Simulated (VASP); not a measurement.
# KCl, energy difference of two geometries: which settings are enough?

KCl, Fm-3m (no. 225), 2 atoms in the cell. AM05, energy difference of two geometries; PAW potentials K_sv, Cl (PBE set). VASP 6.6.1.

Wanted: energy difference within 2.5 meV/atom.

What the run is for: energy difference; Accuracy asked: screening; Second geometry: last atom moved by 0.05 A along z, cell strained by +1.5% along z.

The series start from Plane-wave cutoff (eV): 340; k-point mesh: 6 × 6 × 6; Precision mode (PREC): Accurate; Aspherical gradient terms in the spheres (LASPH): yes; Electronic threshold (eV): 1e-6. Each series keeps the choices made before it, and each single choice may use up half of a tolerance. Times cover all steps of a run.

## Plane-wave cutoff (eV)

| Plane-wave cutoff (eV) | Energy difference (meV/atom) | Time (s) |
|---|---|---|
| 210 | 1.9 | 17 |
| 260 | -0.2 | 15 |
| 300 | 0.1 | 23 |
| 340 | -0.1 | 31 |
| 390 | -0.1 | 35 |
| 460 | -0.1 | 38 |
| 550 | -0.1 | 45 |
| 650 (reference) | -0.1 | 71 |

## k-point mesh

| k-point mesh | Energy difference (meV/atom) | Time (s) |
|---|---|---|
| 2 × 2 × 2 | -2.7 | 8.9 |
| 3 × 3 × 3 | 0.8 | 13 |
| 4 × 4 × 4 | -0.1 | 11 |
| 5 × 5 × 5 | -0.2 | 12 |
| 6 × 6 × 6 | -0.2 | 15 |
| 8 × 8 × 8 | -0.2 | 17 |
| 10 × 10 × 10 | -0.1 | 24 |
| 12 × 12 × 12 (reference) | -0.2 | 43 |

## Precision mode (PREC)

| Precision mode (PREC) | Energy difference (meV/atom) | Time (s) |
|---|---|---|
| SingleN | 0.9 | 7.8 |
| Normal | 0.6 | 7.4 |
| Accurate (reference) | 0.8 | 13 |

## Aspherical gradient terms in the spheres (LASPH)

| Aspherical gradient terms in the spheres (LASPH) | Energy difference (meV/atom) | Time (s) |
|---|---|---|
| yes | 0.9 | 7.8 |
| no | 0.9 | 3.6 |

## Electronic threshold (eV)

| Electronic threshold (eV) | Energy difference (meV/atom) | Time (s) |
|---|---|---|
| 0.001 | 0.9 | 2.7 |
| 0.0001 | 0.9 | 3.3 |
| 1e-5 | 0.9 | 2.8 |
| 1e-6 | 0.9 | 3.6 |
| 1e-7 | 0.9 | 3.2 |
| 1e-8 (reference) | 0.9 | 3.0 |

## Question

The rows run from the loosest to the tightest (no order: aspherical gradient terms in the spheres). For each series: choose the loosest value from which every tighter one stays within half of the tolerance; where there is no order, keep the first row unless others stay within half of the tolerance and take at least 30 % less time, and then take the fastest.

## Answer

- Plane-wave cutoff (eV): 260
- k-point mesh: 3 × 3 × 3
- Precision mode (PREC): SingleN
- Aspherical gradient terms in the spheres (LASPH): no
- Electronic threshold (eV): 0.001

## All choices together

| Input | Energy difference (meV/atom) | Time (s) |
|---|---|---|
| the program's defaults (naive) | -0.4 | 5.7 |
| chosen settings | 0.9 | 2.7 |
| reference settings throughout | -0.1 | 315 |

The tolerance is met.

## The input

INCAR:
```
ALGO     = Normal         # electronic algorithm
EDIFF    = 0.001          # SCF threshold, eV
EFERMI   = MIDGAP       
ENCUT    = 260            # plane-wave cutoff, eV
GGA      = AM             # functional
GGA_COMPAT= F            
ISIF     = 2              # what is computed and relaxed
ISMEAR   = 0              # smearing method
LASPH    = F              # aspherical terms in the spheres
LCHARG   = F              # write CHGCAR
LREAL    = F              # projectors in reciprocal space
LWAVE    = F              # write WAVECAR
NELM     = 120            # most SCF steps
PREC     = SingleN        # precision mode
SIGMA    = 0.03           # smearing width, eV
```

KPOINTS:
```
Automatic mesh
0
Gamma
  3 3 3
  0 0 0
```

POSCAR.step1:
```
KCl
1.0
    0.0000000000      3.1464700000      3.1464700000
    3.1464700000      0.0000000000      3.1464700000
    3.1464700000      3.1464700000      0.0000000000
K Cl
1 1
Direct
    0.0000000000      0.0000000000      0.0000000000
    0.5000000000      0.5000000000      0.5000000000
```

POSCAR.step2:
```
KCl
1.0
    0.0000000000      3.1464700000      3.1936670500
    3.1464700000      0.0000000000      3.1936670500
    3.1464700000      3.1464700000      0.0000000000
K Cl
1 1
Direct
    0.0000000000      0.0000000000      0.0000000000
    0.5079454100      0.5079454100      0.4920545900
```

Commands (each step's output is kept before the next begins):
```
cat potpaw_PBE.64/K_sv/POTCAR potpaw_PBE.64/Cl/POTCAR > POTCAR
cp POSCAR.step1 POSCAR
mpirun -np 1 vasp_std > vasp.out
cp POSCAR.step2 POSCAR
mpirun -np 1 vasp_std > vasp.out
```

The naive input happens to agree within the tolerance here, in 5.7 s.

The chosen input took VASP 6.6.1 2.7 s on 1 core (Intel Xeon Platinum 8488C (Sapphire Rapids)), a shared host.

## An input that fails: damping step far too long

The electronic loop stops at its limit of 89 steps.

Changes against the starting input:
```
- ALGO = Normal
- NELM = 120
+ ALGO = Damped
+ NELM = 89
+ TIME = 2.0
```
